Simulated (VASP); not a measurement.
# ScPt (Pm-3m) in VASP: a series of runs

The runs below take ScPt through electric field gradients, with LDA, PBEsol.

Everything below comes from runs of VASP 6.6.1. Logs are shortened: lines on timing, memory, paths and dates and some standing lists are left out, and cuts for length are marked.

## (1) The structure

The structure is cubic, space group Pm-3m (No. 221). Conventional cell: a = 3.270 Å, b = 3.270 Å, c = 3.270 Å, α = 90.00°, β = 90.00°, γ = 90.00°. Sc (site symmetry m-3m) has 8 Pt at 2.83 Å as nearest neighbours. Pt (site symmetry m-3m) has 8 Sc at 2.83 Å as nearest neighbours.

## (2) Electric field gradients, LDA (functional lda, volume scaled by 0.96, PAW files)

File INCAR:

```
ALGO = Normal ; EDIFF = 1E-8
ENCUT = 520 ; GGA = CA
ISIF = 2 ; ISMEAR = -1
LASPH = T ; LCHARG = F
LEFG = T ; LREAL = F
LWAVE = F ; NBANDS = 18
NELM = 60 ; PREC = Accurate
SIGMA = 0.05
```

File KPOINTS:

```
k-points
0
Gamma
  10 10 10
```

File POSCAR:

```
ScPt
1.0
    3.2258053932      0.0000000000      0.0000000000
    0.0000000000      3.2258053932      0.0000000000
    0.0000000000      0.0000000000      3.2258053932
Sc Pt
1 1
Direct
    0.5000000000      0.5000000000      0.5000000000
    0.0000000000      0.0000000000      0.0000000000
```

Potentials or basis: VASP PAW LDA potentials, release 64 (Sc_sv, Pt).

Launch:

```console
$ cat potpaw_LDA.64/Sc_sv/POTCAR potpaw_LDA.64/Pt/POTCAR > POTCAR
$ mpirun -np 1 vasp_std > vasp.out
```

OUTCAR:

```text
EDIFF = 1E-8
   ENCUT = 520
   GGA = CA
   ISIF = 2
   ISMEAR = -1
   LASPH = T
   LREAL = F
   NELM = 60
   PREC = Accurate

 ion  position               nearest neighbor table
   1  0.500  0.500  0.500-   2 2.79   2 2.79   2 2.79   2 2.79   2 2.79   2 2.79   2 2.79   2 2.79

   2  0.000  0.000  0.000-   1 2.79   1 2.79   1 2.79   1 2.79   1 2.79   1 2.79   1 2.79   1 2.79

  LATTYP: Found a simple cubic cell.
 ALAT       =     3.2258053932

  Lattice vectors:

 A1 = (   3.2258053932,   0.0000000000,   0.0000000000)
 A2 = (   0.0000000000,   3.2258053932,   0.0000000000)
 A3 = (   0.0000000000,   0.0000000000,   3.2258053932)

Analysis of symmetry for initial positions (statically):
=====================================================================
 Subroutine PRICEL returns:
 Original cell was already a primitive cell.

 Routine SETGRP: Setting up the symmetry group for a
 simple cubic supercell.

 Subroutine GETGRP returns: Found 48 space group operations
 (whereof 48 operations were pure point group operations)
 out of a pool of 48 trial point group operations.

The static configuration has the point symmetry O_h .

Analysis of symmetry for dynamics (positions and initial velocities):
=====================================================================
 Subroutine PRICEL returns:
 Original cell was already a primitive cell.

 Routine SETGRP: Setting up the symmetry group for a
 simple cubic supercell.

 Subroutine GETGRP returns: Found 48 space group operations
 (whereof 48 operations were pure point group operations)
 out of a pool of 48 trial point group operations.

The dynamic configuration has the point symmetry O_h .

 Subroutine INISYM returns: Found 48 space group operations
 (whereof 48 operations are pure point group operations),
 and found     1 'primitive' translations

----------------------------------------------------------------------------------------

                                     Primitive cell

  volume of cell :      33.5672

  direct lattice vectors                    reciprocal lattice vectors
     3.225805393  0.000000000  0.000000000     0.310000102  0.000000000  0.000000000
     0.000000000  3.225805393  0.000000000     0.000000000  0.310000102  0.000000000
[... 126 lines left out ...]
  ---------------------------------------------------
  ext. energy  EPLUGINS =         0.00000000
  ---------------------------------------------------
  free energy    TOTEN  =       -16.66841094 eV

  energy without entropy =      -16.65367616  energy(sigma->0) =      -16.66104355

 E-fermi :   8.3800     XC(G=0): -12.4538

 val. band max:        8.3695526236   @ k =   0.5000   0.1000   0.0000
 cond. band min:       8.4315623829   @ k =   0.5000   0.5000   0.1000
 fundamental gap:      0.0620097593
 Fermi energy:         8.3800146608

 k-point     1 :       0.0000    0.0000    0.0000
  band No.  band energies     occupation
      1     -40.7564      2.00000
      2     -19.6269      2.00000
      3     -19.6269      2.00000
      4     -19.6269      2.00000
      5       0.0317      2.00000
      6       2.8209      2.00000
[... 481 lines left out ...]
      5       1.8238      2.00000
      6       3.5141      2.00000
[... 10 lines left out ...]
     17      18.3328      0.00000
     18      19.1284      0.00000

 [... further k-points ...]

------------------------ aborting loop because EDIFF is reached ----------------------------------------

  FORCE on cell =-STRESS in cart. coord.  units (eV):
  Direction    XX          YY          ZZ          XY          YZ          ZX
  --------------------------------------------------------------------------------------
  -------------------------------------------------------------------------------------
  Total        0.2942993      0.2942993      0.2942993     -0.0000000      0.0000000      0.0000000
  in kB       14.0470543     14.0470543     14.0470543     -0.0000000      0.0000000      0.0000000
  external PRESSURE =      14.0470543 kB  Pullay stress =       0.0000000 kB

 VOLUME and BASIS-vectors are now :
 -----------------------------------------------------------------------------
  energy-cutoff  :      520.00
  volume of cell :       33.57
      direct lattice vectors                 reciprocal lattice vectors
     3.225805393  0.000000000  0.000000000     0.310000102  0.000000000  0.000000000
     0.000000000  3.225805393  0.000000000     0.000000000  0.310000102  0.000000000
     0.000000000  0.000000000  3.225805393     0.000000000  0.000000000  0.310000102

 POSITION                                       TOTAL-FORCE (eV/Angst)
 -----------------------------------------------------------------------------------
      1.61290      1.61290      1.61290         0.000000      0.000000      0.000000
      0.00000      0.00000      0.00000         0.000000      0.000000      0.000000
 -----------------------------------------------------------------------------------
    total drift:                                0.000000      0.000000     -0.000000

  FREE ENERGIE OF THE ION-ELECTRON SYSTEM (eV)
  ---------------------------------------------------
  free  energy   TOTEN  =       -16.6684109447 eV

  energy  without entropy=      -16.6536761634  energy(sigma->0) =      -16.66104355

 Electric field gradients (V/A^2)
---------------------------------------------------------------------
 ion       V_xx      V_yy      V_zz      V_xy      V_xz      V_yz
---------------------------------------------------------------------
   1      -0.000    -0.000     0.000    -0.000    -0.000     0.000
   2      -0.000    -0.000    -0.000    -0.000    -0.000    -0.000
---------------------------------------------------------------------

 Electric field gradients after diagonalization (V/A^2)
 (convention: |V_zz| > |V_xx| > |V_yy|)
----------------------------------------------------------------------
 ion       V_xx      V_yy      V_zz     asymmetry (V_yy - V_xx)/ V_zz
----------------------------------------------------------------------
   1      -0.000    -0.000     0.000       0.089
   2      -0.000    -0.000    -0.000      -0.366
----------------------------------------------------------------------

           NMR quadrupolar parameters

 Cq : quadrupolar parameter    Cq=e*Q*V_zz/h
 eta: asymmetry parameters     (V_yy - V_xx)/ V_zz
 Q  : nuclear electric quadrupole moment in mb (millibarn)
----------------------------------------------------------------------
 ion       Cq(MHz)       eta       Q (mb)
----------------------------------------------------------------------
   1       0.000       0.089       1.000
   2      -0.000      -0.366       1.000
----------------------------------------------------------------------
```

Run time: 28 s. Hardware: 1 thread of Intel Xeon Platinum 8488C (Sapphire Rapids), shared host; peak memory 0.15 GiB.

What came out:

| Item | Value |
| --- | --- |
| Free energy | -16.6684 eV |
| Pressure | 1.4 GPa |
| Band gap on the k mesh | none (metal or under the smearing width) |

Electric field gradients, principal values (V/Å²):
| atom | Vxx | Vyy | Vzz |
| --- | --- | --- | --- |
| 1 Sc | 0.000 | 0.000 | 0.000 |
| 2 Pt | 0.000 | 0.000 | 0.000 |

The run has no spin-orbit coupling, so splittings on Pt are missing.

## (3) Electric field gradients, PBEsol

File INCAR:

```
SYSTEM = ScPt
ALGO = Normal
EDIFF = 1E-8
ENCUT = 520
GGA = PS
ISIF = 2
ISMEAR = -1
LASPH = .True.
LCHARG = .False.
LEFG = .True.
LREAL = .False.
LWAVE = .False.
NBANDS = 18
NELM = 60
PREC = Accurate
SIGMA = 0.05
```

File KPOINTS:

```
k-points
0
Gamma
  10 10 10
  0 0 0
```

File POSCAR:

```
ScPt
1.0
    3.2700000000      0.0000000000      0.0000000000
    0.0000000000      3.2700000000      0.0000000000
    0.0000000000      0.0000000000      3.2700000000
Sc Pt
1 1
Direct
    0.5000000000      0.5000000000      0.5000000000
    0.0000000000      0.0000000000      0.0000000000
```

Potentials or basis: VASP PAW PBE potentials, release 64 (Sc_sv, Pt).

Launch:

```console
$ cat potpaw_PBE.64/Sc_sv/POTCAR potpaw_PBE.64/Pt/POTCAR > POTCAR
$ mpirun -np 1 vasp_std > vasp.out
```

OUTCAR:

```text
SYSTEM = ScPt
   EDIFF = 1E-8
   ENCUT = 520
   GGA = PS
   ISIF = 2
   ISMEAR = -1
   LASPH = .True.
   LREAL = .False.
   NELM = 60
   PREC = Accurate

 ion  position               nearest neighbor table
   1  0.500  0.500  0.500-   2 2.83   2 2.83   2 2.83   2 2.83   2 2.83   2 2.83   2 2.83   2 2.83

   2  0.000  0.000  0.000-   1 2.83   1 2.83   1 2.83   1 2.83   1 2.83   1 2.83   1 2.83   1 2.83

  LATTYP: Found a simple cubic cell.
 ALAT       =     3.2700000000

  Lattice vectors:

 A1 = (   3.2700000000,   0.0000000000,   0.0000000000)
[... 718 lines left out ...]
  free  energy   TOTEN  =       -15.9619565922 eV

  energy  without entropy=      -15.9476921899  energy(sigma->0) =      -15.95482439

 Electric field gradients (V/A^2)
---------------------------------------------------------------------
 ion       V_xx      V_yy      V_zz      V_xy      V_xz      V_yz
---------------------------------------------------------------------
   1      -0.000    -0.000     0.000    -0.000    -0.000     0.000
   2      -0.000    -0.000    -0.000     0.000    -0.000    -0.000
---------------------------------------------------------------------

 Electric field gradients after diagonalization (V/A^2)
 (convention: |V_zz| > |V_xx| > |V_yy|)
----------------------------------------------------------------------
 ion       V_xx      V_yy      V_zz     asymmetry (V_yy - V_xx)/ V_zz
----------------------------------------------------------------------
   1       0.000    -0.000    -0.000       1.719
   2      -0.000    -0.000    -0.000      -0.067
----------------------------------------------------------------------

           NMR quadrupolar parameters

 Cq : quadrupolar parameter    Cq=e*Q*V_zz/h
 eta: asymmetry parameters     (V_yy - V_xx)/ V_zz
 Q  : nuclear electric quadrupole moment in mb (millibarn)
----------------------------------------------------------------------
 ion       Cq(MHz)       eta       Q (mb)
----------------------------------------------------------------------
   1      -0.000       1.719       1.000
   2      -0.000      -0.067       1.000
----------------------------------------------------------------------
```

OSZICAR:

```text
N       E                     dE             d eps       ncg     rms          rms(c)
DAV:   1     0.196779948706E+03    0.19678E+03   -0.10356E+04  2072   0.120E+03
DAV:   2    -0.746968316945E+01   -0.20425E+03   -0.19763E+03  2040   0.364E+02
DAV:   3    -0.171488895366E+02   -0.96792E+01   -0.92235E+01  2510   0.852E+01
DAV:   4    -0.174019026051E+02   -0.25301E+00   -0.25142E+00  2840   0.145E+01
DAV:   5    -0.174051692946E+02   -0.32667E-02   -0.32665E-02  2630   0.140E+00    0.101E+01
DAV:   6    -0.161902828039E+02    0.12149E+01   -0.17565E+00  2798   0.183E+01    0.405E+00
DAV:   7    -0.159829621118E+02    0.20732E+00   -0.74233E-01  2888   0.754E+00    0.102E+00
DAV:   8    -0.159673264714E+02    0.15636E-01   -0.60062E-02  3064   0.209E+00    0.585E-01
DAV:   9    -0.159629968671E+02    0.43296E-02   -0.21278E-02  2534   0.212E+00    0.263E-01
DAV:  10    -0.159620239195E+02    0.97295E-03   -0.56848E-03  2668   0.100E+00    0.588E-02
DAV:  11    -0.159619590558E+02    0.64864E-04   -0.23840E-04  3014   0.193E-01    0.102E-02
DAV:  12    -0.159619566057E+02    0.24501E-05   -0.13045E-05  3116   0.381E-02    0.330E-03
DAV:  13    -0.159619566909E+02   -0.85216E-07   -0.67326E-07  3054   0.991E-03    0.166E-03
DAV:  14    -0.159619565895E+02    0.10137E-06   -0.99548E-08  3106   0.319E-03    0.724E-05
DAV:  15    -0.159619565922E+02   -0.27212E-08   -0.10623E-09  1174   0.357E-04
   1 F= -.15961957E+02 E0= -.15954824E+02  d E =-.142644E-01
```

Wall time 20 s (1 thread of Intel Xeon Platinum 8488C (Sapphire Rapids), shared host); peak memory 0.16 GiB.

What came out:

```
Free energy            : -15.9620 eV
Pressure               : -1.0 GPa
Band gap on the k mesh : none (metal or under the smearing width)
```

Electric field gradients, principal values (V/Å²):
```tsv
atom	Vxx	Vyy	Vzz
1 Sc	0.000	0.000	0.000
2 Pt	0.000	0.000	0.000
```

Caveat: the PAW data sets were made with another functional, which shifts forces and pressure a little. Spin-orbit coupling is left out, which matters for the levels of Pt.
